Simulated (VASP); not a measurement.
Write the native input for VASP 6.6.1 that does the following.

```
Task                   : work function
Functional             : PBE
Potentials or basis    : VASP PAW PBE potentials, release 64 (Ta_pv, Ru_pv)
Cutoff                 : 520 eV
k mesh                 : 7 × 7 × 1
Occupations            : gaussian, width 0.05 eV
Spin                   : no spin polarisation
Dipole correction      : yes
Further INCAR settings : ALGO = Normal; EDIFF = 1e-07
```

The structure of TaRu3 lies in POSCAR:

```
TaRu3
1.0
    3.8775086233      0.0000000000      0.0000000000
    0.0000000000      3.8775086233      0.0000000000
    0.0000000000      0.0000000000     24.6937715582
Ta Ru
3 9
Direct
    0.5000000000      0.5000000000      0.3037203119
    0.5000000000      0.5000000000      0.4607440624
    0.5000000000      0.5000000000      0.6177678129
    0.0000000000      0.0000000000      0.3037203119
    0.5000000000      0.0000000000      0.3822321871
    0.0000000000      0.5000000000      0.3822321871
    0.0000000000      0.0000000000      0.4607440624
    0.5000000000      0.0000000000      0.5392559376
    0.0000000000      0.5000000000      0.5392559376
    0.0000000000      0.0000000000      0.6177678129
    0.5000000000      0.0000000000      0.6962796881
    0.0000000000      0.5000000000      0.6962796881
```

The cell isn't the ideal one: the (1 0 0) slab of TaRu3, cut from the database cell, not relaxed.

The input as run:

INCAR

```
ALGO = Normal ; DIPOL = 0.5 0.5 0.500
EDIFF = 1E-7 ; ENCUT = 520
GGA = PE ; IDIPOL = 3
ISIF = 2 ; ISMEAR = 0
LASPH = True ; LCHARG = True
LDIPOL = True ; LELF = True
LREAL = False ; LVACPOTAV = True
LVHAR = True ; LWAVE = False
NELM = 80 ; PREC = Accurate
SIGMA = 0.05
```

KPOINTS

```
k-points
0
Gamma
  7 7 1
```

Potentials or basis: VASP PAW PBE potentials, release 64 (Ta_pv, Ru_pv).

Launch:

```sh
$ cat potpaw_PBE.64/Ta_pv/POTCAR potpaw_PBE.64/Ru_pv/POTCAR > POTCAR
$ mpirun -np 1 vasp_std > vasp.out
```

Results of the run:

```yaml
Largest_force: 1.199 eV/Å
Band_gap_on_the_k_mesh: none (metal or under the smearing width)
Work_function_of_the_upper_face: 4.64 eV
Work_function_of_the_lower_face: 4.74 eV
```

Wall time 14 min on 1 thread of AMD EPYC 7R13 Processor (Zen 3) (shared host), peak memory 0.54 GiB.
